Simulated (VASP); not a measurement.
## LaSi3Ru with SCAN: from relaxation to properties

What structure and properties does SCAN give LaSi3Ru, and how near are they to the measured ones? The steps: relaxing cell and atoms (SCAN), second relaxation, density, ELF and potential (SCAN), band structure (SCAN), total and projected DOS (SCAN), vibrations at Γ (SCAN) and optical spectrum (SCAN). The start is a computed cell from the Materials Project.

Calculated with VASP 6.6.1; SCAN; plane waves and PAW (La, Si, Ru_pv).

**What experiment says.**

“Signatures of spin-glass behavior in the induced magnetic moment system PrRuSi3” (2014, arxiv:1407.5209) reports for LaRuSi3, BaNiSn3-type tetragonal, by powder X-ray diffraction, Rietveld (arc melted, annealed at 900 C): lattice constant a 4.263 ± 0.001 Å; lattice constant c 9.944 ± 0.001 Å.

Most raw output is cut from this account.

### 1. Set-up

Before any relaxation, the start is as follows. Symmetry: I4mm, No. 107, tetragonal system. Conventional cell: a = 4.265 Å, b = 4.265 Å, c = 9.964 Å, α = 90.00°, β = 90.00°, γ = 90.00°. Nearest to La lie 12 Si at 3.12 to 3.37 Å and 5 Ru at 3.39 to 3.42 Å. Nearest to Si lie 1 Ru at 2.37 Å and 4 Si at 2.65 Å and 4 La at 3.12 Å. Si has 2 Ru at 2.38 Å and 6 Si at 2.65 to 3.02 Å and 4 La at 3.19 to 3.37 Å nearest. Nearest to Ru lie 5 Si at 2.37 to 2.38 Å and 5 La at 3.39 to 3.42 Å. Farther neighbours are not listed.

Structure file:

```cif
data_structure
_symmetry_space_group_name_H-M 'I4mm'
_symmetry_Int_Tables_number 107
_cell_length_a 4.2655
_cell_length_b 4.2655
_cell_length_c 9.9645
_cell_angle_alpha 90.000
_cell_angle_beta 90.000
_cell_angle_gamma 90.000
_cell_volume 181.29
loop_
_atom_site_label
_atom_site_type_symbol
_atom_site_symmetry_multiplicity
_atom_site_Wyckoff_symbol
_atom_site_fract_x
_atom_site_fract_y
_atom_site_fract_z
_atom_site_occupancy
La1 La 2 a 0.00000 0.00000 0.00071 1
Si1 Si 2 a 0.50000 0.50000 0.08227 1
Si2 Si 4 b 0.50000 0.00000 0.23934 1
Ru1 Ru 2 a 0.00000 0.00000 0.34435 1
```

### 2. Relaxing cell and atoms (SCAN)

The start need not lie at this functional's minimum. ISIF = 3 frees volume, shape and positions, and EDIFFG sets the threshold on forces and stress at which the search stops. SCAN adds the kinetic-energy density; it is numerically more delicate than r2SCAN.

Contents of INCAR:

```
SYSTEM = LaSi3Ru
PREC = Accurate
ENCUT = 400
EDIFF = 1E-06
NELM = 100
ISMEAR = 0
SIGMA = 0.05
LREAL = .FALSE.
ALGO = Normal
METAGGA = SCAN
LASPH = .TRUE.
NBANDS = 24
LORBIT = 11
LWAVE = .FALSE.
LCHARG = .FALSE.
KPAR = 4
IBRION = 2
NSW = 60
ISIF = 3
EDIFFG = -0.01
```

Contents of POSCAR:

```
LaSi3Ru
1.0
    0.0000000000     -4.2654573200      0.0000000000
   -4.2654573200      0.0000000000      0.0000000000
    2.1327286600     -2.1327286600     -4.9822326100
La Si Ru
1 3 1
Direct
    0.9992937100      0.0007062900      0.0014125800
    0.4177275300      0.5822724700      0.1645449400
    0.2606647200      0.2393352800      0.4786705600
    0.7606647200      0.7393352800      0.4786705600
    0.6556503100      0.3443496900      0.6886993800
```

Contents of KPOINTS:

```
Automatic mesh
0
Gamma
6 6 6
0 0 0
```

The projector-augmented-wave data sets are La, Si and Ru_pv (PBE family, release 64).

Started as:

```sh
$ mpirun -np 4 vasp_std
```

The job ended after 4.2 min (4 MPI ranks of Intel Xeon 6975P-C (Granite Rapids), shared host; peak memory 0.92 GiB; 17 min of CPU time).

This run has no spin polarisation. Its electron count is odd, so without a moment it is a metal by construction. The k-mesh is coarse for a metal. The PAW data sets were made with PBE, which is usual practice but a small mismatch for other functionals. The run keeps the 8 symmetry operations of its start, so it cannot find a distortion of lower symmetry.

Relaxation path:

| step | energy less that of the first step (eV) | largest force (eV/Å) | pressure (GPa) | volume (Å³) |
| --- | --- | --- | --- | --- |
| 1 | 0.0000 | 0.0603 | -1.72 | 90.65 |
| 2 | 0.0021 | 0.1388 | 2.20 | 88.12 |
| 3 | -0.0068 | 0.0512 | 0.08 | 89.45 |
| 4 | -0.0068 | 0.0494 | 0.03 | 89.48 |
| 5 | -0.0074 | 0.0274 | 0.02 | 89.45 |
| 6 | -0.0075 | 0.0267 | 0.00 | 89.42 |
| 7 | -0.0075 | 0.0283 | 0.01 | 89.42 |
| 8 | -0.0075 | 0.0289 | 0.01 | 89.43 |
| 9 | -0.0075 | 0.0266 | 0.01 | 89.42 |
| 10 | -0.0076 | 0.0142 | 0.00 | 89.43 |
| 11 | -0.0076 | 0.0133 | -0.01 | 89.44 |
| 12 | -0.0076 | 0.0045 | 0.00 | 89.43 |

| conventional cell, symmetrised | before | after | change |
| --- | --- | --- | --- |
| a (Å) | 4.265 | 4.237 | -0.7 % |
| b (Å) | 4.265 | 4.237 | -0.7 % |
| c (Å) | 9.964 | 9.964 | -0.0 % |
| volume (Å³/atom) | 18.13 | 17.89 | -1.3 % |

Final coordinates:

```cif
data_structure
_symmetry_space_group_name_H-M 'P 1'
_symmetry_Int_Tables_number 1
_cell_length_a 4.2367
_cell_length_b 4.2367
_cell_length_c 5.8134
_cell_angle_alpha 111.370
_cell_angle_beta 68.630
_cell_angle_gamma 90.000
_cell_volume 89.43
loop_
_atom_site_label
_atom_site_type_symbol
_atom_site_fract_x
_atom_site_fract_y
_atom_site_fract_z
_atom_site_occupancy
La1 La 0.99862 0.00138 0.00276 1
Si2 Si 0.41796 0.58204 0.16407 1
Si3 Si 0.26099 0.23901 0.47802 1
Si4 Si 0.76099 0.73901 0.47802 1
Ru5 Ru 0.65543 0.34457 0.68913 1
```

Numbers from this step:

```yaml
electrons: 37
bands: 24
irreducible_k_points: 30
symmetry_operations: 8
free_energy_toten: -111.6688 eV
energy_at_zero_smearing: -111.6679 eV
fermi_energy: 9.552 eV
pressure: 0.001477 GPa
metallic: yes
scf_cycles_over_all_ionic_steps: 90
```

It ends with a largest force of 0.004 eV/Å and a pressure of 0.00 GPa.

### 3. Second relaxation

A relaxation keeps the plane waves of the cell it began with, so it is repeated from the new cell, on a basis made for it.

INCAR is that of step 2.

Contents of POSCAR:

```
LaSi3Ru
1.0
    0.0000000000     -4.2366852183      0.0000000000
   -4.2366852183      0.0000000000      0.0000000000
    2.1183426092     -2.1183426092     -4.9820711480
La Si Ru
1 3 1
Direct
    0.9986205892      0.0013794108      0.0027588217
    0.4179643450      0.5820356550      0.1640713099
    0.2609916021      0.2390083979      0.4780167958
    0.7609916021      0.7390083979      0.4780167958
    0.6554328516      0.3445671484      0.6891342968
```

KPOINTS is that of step 2.

Started as:

```sh
$ mpirun -np 4 vasp_std
```

Elapsed: 54 s, on 4 MPI ranks; peak memory 0.87 GiB.

Little changed from the start: no atom moved by 0.005 Å and no cell edge by 0.1 %.

This step gave:

- free energy (TOTEN): -111.6675 eV
- energy at zero smearing: -111.6666 eV
- pressure: 0.003397 GPa
- SCF cycles over all ionic steps: 17

It ends with a largest force of 0.005 eV/Å and a pressure of 0.00 GPa. The volume moved by under 0.01 %: the run met its threshold at the first step.

### 4. Density, ELF and potential (SCAN)

A single point on the relaxed cell gives a clean self-consistent state, with density, ELF and potential written out.

Changes to INCAR since step 3:

```diff
@@ -14,7 +14,5 @@
 LWAVE = .FALSE.
-LCHARG = .FALSE.
-KPAR = 4
-IBRION = 2
-NSW = 60
-ISIF = 3
-EDIFFG = -0.01
+LCHARG = .TRUE.
+ISIF = 2
+LELF = .TRUE.
+LVHAR = .TRUE.
```

POSCAR is that of step 3.

KPOINTS is that of step 3.

Started as:

```sh
$ mpirun -np 4 vasp_std
```

Elapsed: 42 s, on 4 MPI ranks; peak memory 0.59 GiB.

Numbers from this step:

| Property | Result |
| --- | --- |
| SCF cycles | 17 |

Valence electrons inside each PAW sphere by angular momentum. Sphere charges, by row:

| atom | s (e) | p (e) | d (e) | f (e) | tot (e) |
| --- | --- | --- | --- | --- | --- |
| La1 | 2.012 | 5.662 | 0.753 | 0.143 | 8.569 |
| Si2 | 0.785 | 0.874 | 0 | 0 | 1.658 |
| Si3 | 0.775 | 0.842 | 0 | 0 | 1.616 |
| Si4 | 0.775 | 0.842 | 0 | 0 | 1.616 |
| Ru5 | 0.39 | 6.319 | 6.262 | 0 | 12.97 |

Valence density in the ac plane of the conventional cell at fractional y = 0.000, with atoms of La and Si and Ru within 0.2 Å of it. It is the smooth field of the valence electrons, not physical close to the nuclei.

Ten steps, logarithmic in the rise over the least value, from '0' (-0.1 e/Å³) to '9' (8.0 e/Å³), each cell a mean:
```
56653222224566
66542222223456
44322222222334
22222333332222
22223333333222
22233321333222
22333320333332
33333433443333
33433333333443
03433333333431
23433222223332
44432222223344
44332222222344
65432222223456
98643322233579
99754333334689
98754443444579
66544421344456
33334320344333
32333333333333
33323333333233
55432233223345
66643222223566
26653222224665
```
Columns run along a (4.2 Å), rows up along c (10.0 Å), edges of the conventional cell, whose origin can differ from the input's. Atoms in or near the plane, at fractional coordinates: La at (0.00, 0.00), Si at (0.00, 0.58), Si at (0.50, 0.24), Si at (0.50, 0.74), Ru at (0.00, 0.34).

ELF in the ac plane of the conventional cell at fractional y = 0.000, with atoms of La and Si and Ru within 0.2 Å of it. It is the smooth field of the valence electrons, not physical close to the nuclei.

Ten even steps from '0' (0.02) to '9' (0.86), each cell a mean:
```
68972000004997
99841011102699
65211355421146
00024678763100
00246766765310
12345422355321
44456421356544
67778877788776
46898999998875
13788777778852
34776433357763
88875310146888
56654210135566
43333322233333
34323455542343
02434788763340
24447877885443
33368732587433
33467521377533
33356766676433
22124789863112
87522467531368
89962122114899
47983000016995
```
Columns run along a (4.2 Å), rows up along c (10.0 Å), edges of the conventional cell, whose origin can differ from the input's. Atoms in or near the plane, at fractional coordinates: La at (0.00, 0.00), Si at (0.00, 0.58), Si at (0.50, 0.24), Si at (0.50, 0.74), Ru at (0.00, 0.34).

Electrostatic potential energy in the ac plane of the conventional cell at fractional y = 0.000, with atoms of La and Si and Ru within 0.2 Å of it. With pseudopotentials it is smooth inside the atoms' cores, unlike the true potential.

Ten even steps from '0' (-98 eV) to '9' (3 eV), each cell a mean:
```
01479999998620
35789999999864
88999999999988
99999999999999
99999865789999
99998410269999
99998400268999
89999754689999
45899999999874
02699999999840
03699999999851
67899999999986
99999999999999
77899999999987
44689999999754
33589999999643
34689865789754
67898410268987
99998400269999
99999754689999
99999999999999
77899999999887
12689999998741
00379999998510
```
Columns run along a (4.2 Å; values clipped at the 3rd and 97th percentile), rows up along c (10.0 Å), edges of the conventional cell, whose origin can differ from the input's. Atoms in or near the plane, at fractional coordinates: La at (0.00, 0.00), Si at (0.00, 0.58), Si at (0.50, 0.24), Si at (0.50, 0.74), Ru at (0.00, 0.34).

In this run the pressure is 0.00 GPa, small enough to go on.

### 5. Band structure (SCAN)

Levels along the symmetry lines show where the bands peak and cross; KPOINTS_OPT computes them in the converged potential.

Changes to INCAR since step 4:

```diff
@@ -11,8 +11,6 @@
 LASPH = .TRUE.
-NBANDS = 24
+NBANDS = 33
 LORBIT = 11
 LWAVE = .FALSE.
-LCHARG = .TRUE.
-ISIF = 2
-LELF = .TRUE.
-LVHAR = .TRUE.
+LCHARG = .FALSE.
+KPAR = 4
```

POSCAR is that of step 4.

KPOINTS is that of step 4.

Contents of KPOINTS_OPT:

```
Line mode
16
Line-mode
Reciprocal
  0.00000000   0.00000000   0.00000000 GAMMA
 -0.50000000  -0.50000000   0.00000000 X

 -0.50000000  -0.50000000   0.00000000 X
 -0.40960539  -0.59039461   0.09039461 Y

 -0.40960539  -0.59039461   0.09039461 Y
  0.00000000  -0.59039461   0.29519731 S

  0.00000000  -0.59039461   0.29519731 S
  0.00000000   0.00000000   0.00000000 GAMMA

  0.00000000   0.00000000   0.00000000 GAMMA
  0.00000000   0.00000000  -0.50000000 Z

  0.00000000   0.00000000  -0.50000000 Z
  0.00000000  -0.40960539  -0.29519731 S1

  0.00000000  -0.40960539  -0.29519731 S1
  0.00000000  -0.50000000   0.00000000 N

  0.00000000  -0.50000000   0.00000000 N
 -0.50000000  -0.50000000  -0.25000000 P

 -0.50000000  -0.50000000  -0.25000000 P
 -0.40960539  -0.40960539  -0.50000000 Y1

 -0.40960539  -0.40960539  -0.50000000 Y1
  0.00000000   0.00000000  -0.50000000 Z

 -0.50000000  -0.50000000   0.00000000 X
 -0.50000000  -0.50000000  -0.25000000 P
```

Started as:

```sh
$ mpirun -np 4 vasp_std
```

The job ended after 2 min (4 MPI ranks; peak memory 1 GiB; 8 min of CPU time).

Spin-orbit coupling is off here; with elements this heavy it splits and shifts levels by tenths of an eV or more. The cell is typed on its shortest vectors, so the axes of tensors and the coordinates of k-points follow the printed cell and not the standard setting.

Numbers from this step:

```yaml
scf_cycles: 15
bands: 33
pressure: 0.01170 GPa
```

The electronic bands at the labelled points (eV, zero at the Fermi level; # counts the bands kept):

| point | #9 | #10 | #11 | #12 | #13 | #14 | #15 | #16 |
| --- | --- | --- | --- | --- | --- | --- | --- | --- |
| Γ | -1.80 | -0.79 | -0.79 | 0.67 | 0.67 | 1.92 | 2.80 | 2.96 |
| 0.53 of the way | -1.49 | -1.41 | -0.83 | -0.41 | 1.40 | 2.63 | 2.95 | 3.15 |
| X | -2.08 | -2.07 | -1.40 | -1.00 | 2.64 | 2.80 | 3.16 | 3.35 |
| 0.53 of the way | -1.90 | -1.88 | -1.35 | -0.96 | 2.55 | 2.82 | 3.14 | 3.33 |
| Y | -1.82 | -1.59 | -1.23 | -0.85 | 2.37 | 2.84 | 3.05 | 3.26 |
| 0.47 of the way | -2.02 | -1.08 | -0.48 | -0.34 | 1.72 | 2.43 | 2.89 | 2.98 |
| S | -1.97 | -1.65 | -0.67 | 0.37 | 1.51 | 2.56 | 2.93 | 3.07 |
| 0.47 of the way | -1.61 | -0.97 | -0.96 | -0.59 | -0.06 | 2.43 | 3.15 | 3.16 |
| Γ | -1.80 | -0.79 | -0.79 | 0.67 | 0.67 | 1.92 | 2.80 | 2.96 |
| 0.47 of the way | -1.33 | -1.33 | -0.79 | 1.27 | 1.27 | 1.62 | 2.58 | 2.84 |
| Z | -1.80 | -1.68 | 0.40 | 1.30 | 1.30 | 2.06 | 2.17 | 2.68 |
| 0.53 of the way | -1.99 | -1.43 | 0.79 | 1.07 | 1.94 | 1.95 | 2.45 | 2.60 |
| S1 | -1.97 | -1.65 | -0.67 | 0.37 | 1.51 | 2.56 | 2.93 | 3.07 |
| 0.47 of the way | -1.76 | -1.72 | -0.95 | 0.15 | 1.11 | 2.50 | 2.86 | 3.15 |
| N | -1.84 | -1.52 | -1.01 | 0.03 | 0.80 | 2.32 | 2.80 | 3.18 |
| 0.53 of the way | -2.01 | -1.66 | -1.10 | -0.29 | 1.78 | 2.62 | 2.97 | 3.10 |
| P | -1.90 | -1.80 | -1.80 | -1.24 | 2.19 | 2.98 | 2.98 | 3.34 |
| 0.53 of the way | -1.90 | -1.85 | -1.47 | -1.00 | 2.36 | 2.85 | 3.10 | 3.31 |
| Y1 | -1.82 | -1.59 | -1.23 | -0.85 | 2.37 | 2.84 | 3.05 | 3.26 |
| 0.47 of the way | -2.07 | -0.29 | 0.26 | 0.73 | 1.11 | 1.32 | 2.70 | 2.99 |
| Z | -1.80 | -1.68 | 0.40 | 1.30 | 1.30 | 2.06 | 2.17 | 2.68 |
| jump to X | -2.08 | -2.07 | -1.40 | -1.00 | 2.64 | 2.80 | 3.16 | 3.35 |
| 0.47 of the way | -2.02 | -2.01 | -1.51 | -1.09 | 2.43 | 2.84 | 3.12 | 3.35 |
| P | -1.90 | -1.80 | -1.80 | -1.24 | 2.19 | 2.98 | 2.98 | 3.34 |

Of the projections kept (La, Si, Ru), the largest for each band there; the rest of the weight can lie on other orbitals:

| point | #9 | #10 | #11 | #12 | #13 | #14 | #15 | #16 |
| --- | --- | --- | --- | --- | --- | --- | --- | --- |
| Γ | Ru 0.81 | Ru 0.78 | Ru 0.78 | Si 0.53 | Si 0.53 | Si 0.49 | Ru 0.51 | La 0.96 |
| X | Ru 0.91 | Ru 0.81 | Ru 0.84 | Ru 0.80 | La 0.66 | La 0.91 | La 0.90 | La 0.99 |
| Y | Ru 0.80 | Ru 0.77 | Ru 0.86 | Ru 0.71 | La 0.68 | La 0.83 | La 0.91 | La 0.90 |
| S | Ru 0.59 | Si 0.39 | Si 0.45 | Ru 0.53 | Ru 0.52 | La 0.74 | La 0.83 | La 0.75 |
| Γ | Ru 0.81 | Ru 0.78 | Ru 0.78 | Si 0.53 | Si 0.53 | Si 0.49 | Ru 0.51 | La 0.96 |
| Z | Ru 0.60 | Ru 0.47 | Si 0.60 | La 0.71 | La 0.71 | La 0.67 | La 0.67 | La 1.00 |

There is no gap at this level.

### 6. Total and projected DOS (SCAN)

Here the states are counted by energy and projected on the atoms. The mesh is finer than in the run before.

Changes to INCAR since step 5:

```diff
@@ -5,3 +5,3 @@
 NELM = 100
-ISMEAR = 0
+ISMEAR = -5
 SIGMA = 0.05
@@ -16 +16,2 @@
 KPAR = 4
+NEDOS = 2001
```

POSCAR is that of step 5.

Contents of KPOINTS:

```
Automatic mesh
0
Gamma
9 9 9
0 0 0
```

Started as:

```sh
$ mpirun -np 4 vasp_std
```

Wall time 76 s (4 MPI ranks); peak memory 1.1 GiB; 5 min of CPU time.

With tetrahedra the forces and stress of a metal are not exact derivatives of the energy.

Numbers from this step:

- irreducible k-points: 75
- free energy (TOTEN): -111.6616 eV
- Fermi energy: 9.601 eV
- pressure: -0.05590 GPa
- DOS at the Fermi level: 1.850 states/eV/cell

The density of states has structure finer than the step of the table below, so its rows give means over 1 eV, whole bins alone (the curve runs from -12.0 to 3.15 eV). Peaks (eV: height): total -3.9: 6.09, -2.0: 7.99, -1.5: 5.61, 2.9: 9.63; Ru d -3.9: 1.81, -3.5: 1.99, -2.0: 3.83, -1.5: 2.05; Si p -4.4: 0.891, -4.0: 1.09, -3.5: 0.842, -2.0: 0.734; La d -2.0: 0.339, -0.9: 0.388, 2.9: 0.922, 3.1: 0.774.

States under -12.0 eV and over 3.1 eV are left out. Density of states against energy, zero at the Fermi level; means over each step; values in states/eV/cell:

| energy (eV) | total | Ru d | Si p | La f | La d | Si s |
| --- | --- | --- | --- | --- | --- | --- |
| -11 | 0.609 | 0.00378 | 0.0109 | 7.0e-5 | 0.00141 | 0.214 |
| -10 | 1.16 | 0.0221 | 0.0408 | 5.0e-4 | 0.00986 | 0.401 |
| -9 | 0.468 | 0.0141 | 0.0216 | 3.8e-4 | 0.00599 | 0.155 |
| -8 | 1.47 | 0.0757 | 0.0613 | 0.00197 | 0.0215 | 0.494 |
| -7 | 1.53 | 0.131 | 0.0699 | 0.00459 | 0.0277 | 0.507 |
| -6 | 0.749 | 0.0905 | 0.0332 | 0.00381 | 0.0106 | 0.253 |
| -5 | 1.35 | 0.257 | 0.267 | 0.00404 | 0.0244 | 0.0285 |
| -4 | 3.50 | 1.08 | 0.608 | 0.0116 | 0.0890 | 0.0523 |
| -3 | 3.22 | 1.22 | 0.463 | 0.0126 | 0.0904 | 0.0442 |
| -2 | 4.60 | 2.05 | 0.479 | 0.0296 | 0.188 | 0.0561 |
| -1 | 3.30 | 1.05 | 0.374 | 0.0487 | 0.211 | 0.0609 |
| 0 | 1.81 | 0.447 | 0.213 | 0.0612 | 0.122 | 0.0566 |
| 1 | 1.61 | 0.282 | 0.197 | 0.119 | 0.153 | 0.0430 |
| 2 | 2.25 | 0.246 | 0.178 | 0.423 | 0.292 | 0.0749 |

Force by atom:

| atom | x (eV/Å) | y (eV/Å) | z (eV/Å) | size |
| --- | --- | --- | --- | --- |
| La1 | 0.0000 | 0.0000 | 0.0515 | 0.0515 |
| Si2 | 0.0000 | 0.0000 | -0.0089 | 0.0089 |
| Si3 | 0.0000 | 0.0000 | -0.0240 | 0.0240 |
| Si4 | 0.0000 | 0.0000 | -0.0240 | 0.0240 |
| Ru5 | 0.0000 | 0.0000 | 0.0053 | 0.0053 |

The finer mesh and the other smearing move the Fermi level by +0.05 eV from the 6×6×6 run, a small shift, which tests the Fermi level alone. Of the states within 0.3 eV of the Fermi level, the largest shares in the PAW spheres are Ru d 25 %, Si p 12 % and La d 6 %. The rest lies in smaller channels or between the spheres.

### 7. Vibrations at Γ (SCAN)

Zone-centre modes test whether the atoms sit at a minimum within this cell. IBRION = 6 takes the force constants from differences of forces between displaced cells, so the forces must be tight.

Contents of INCAR:

```
SYSTEM = LaSi3Ru
PREC = Accurate
ENCUT = 400
EDIFF = 1E-08
NELM = 100
ISMEAR = 1
SIGMA = 0.2
LREAL = .FALSE.
ALGO = Normal
METAGGA = SCAN
LASPH = .TRUE.
NBANDS = 24
LORBIT = 11
LWAVE = .FALSE.
LCHARG = .FALSE.
KPAR = 4
IBRION = 6
NFREE = 2
POTIM = 0.015
ISIF = 2
NSW = 1
```

POSCAR is that of step 6.

Contents of KPOINTS:

```
Automatic mesh
0
Gamma
8 8 8
0 0 0
```

Started as:

```sh
$ mpirun -np 4 vasp_std
```

Run time: 22 min. Hardware: 4 MPI ranks; peak memory 2.1 GiB.

The last energy, forces, stress and levels in OUTCAR belong to the last displaced cell, not to the cell of POSCAR.

This step gave:

- bands: 24
- irreducible k-points: 59
- pressure of the cell: -0.1387 GPa
- largest force of the cell: 0.06120 eV/Å

(Part 1 of 2 ends here.)

[Lines on the potential files, build, host, timing and source positions are cut from VASP's logs without a mark.]

[Logs are printed without paths, hosts, clocks, repeated set-up lines and the standing remarks that a program may print on its own settings, such as how far it seeks lower states.]

[Hosts, paths, dates, database ids (printed as entryN), source tags and the programs' standing remarks are cut or masked in the printed files.]

[A measured line is paired with the nearest computed mode of its activity, which favours agreement.]

[In band tables of VASP the shares of atoms and orbitals are scaled to a sum of 1 inside the atoms' spheres.]
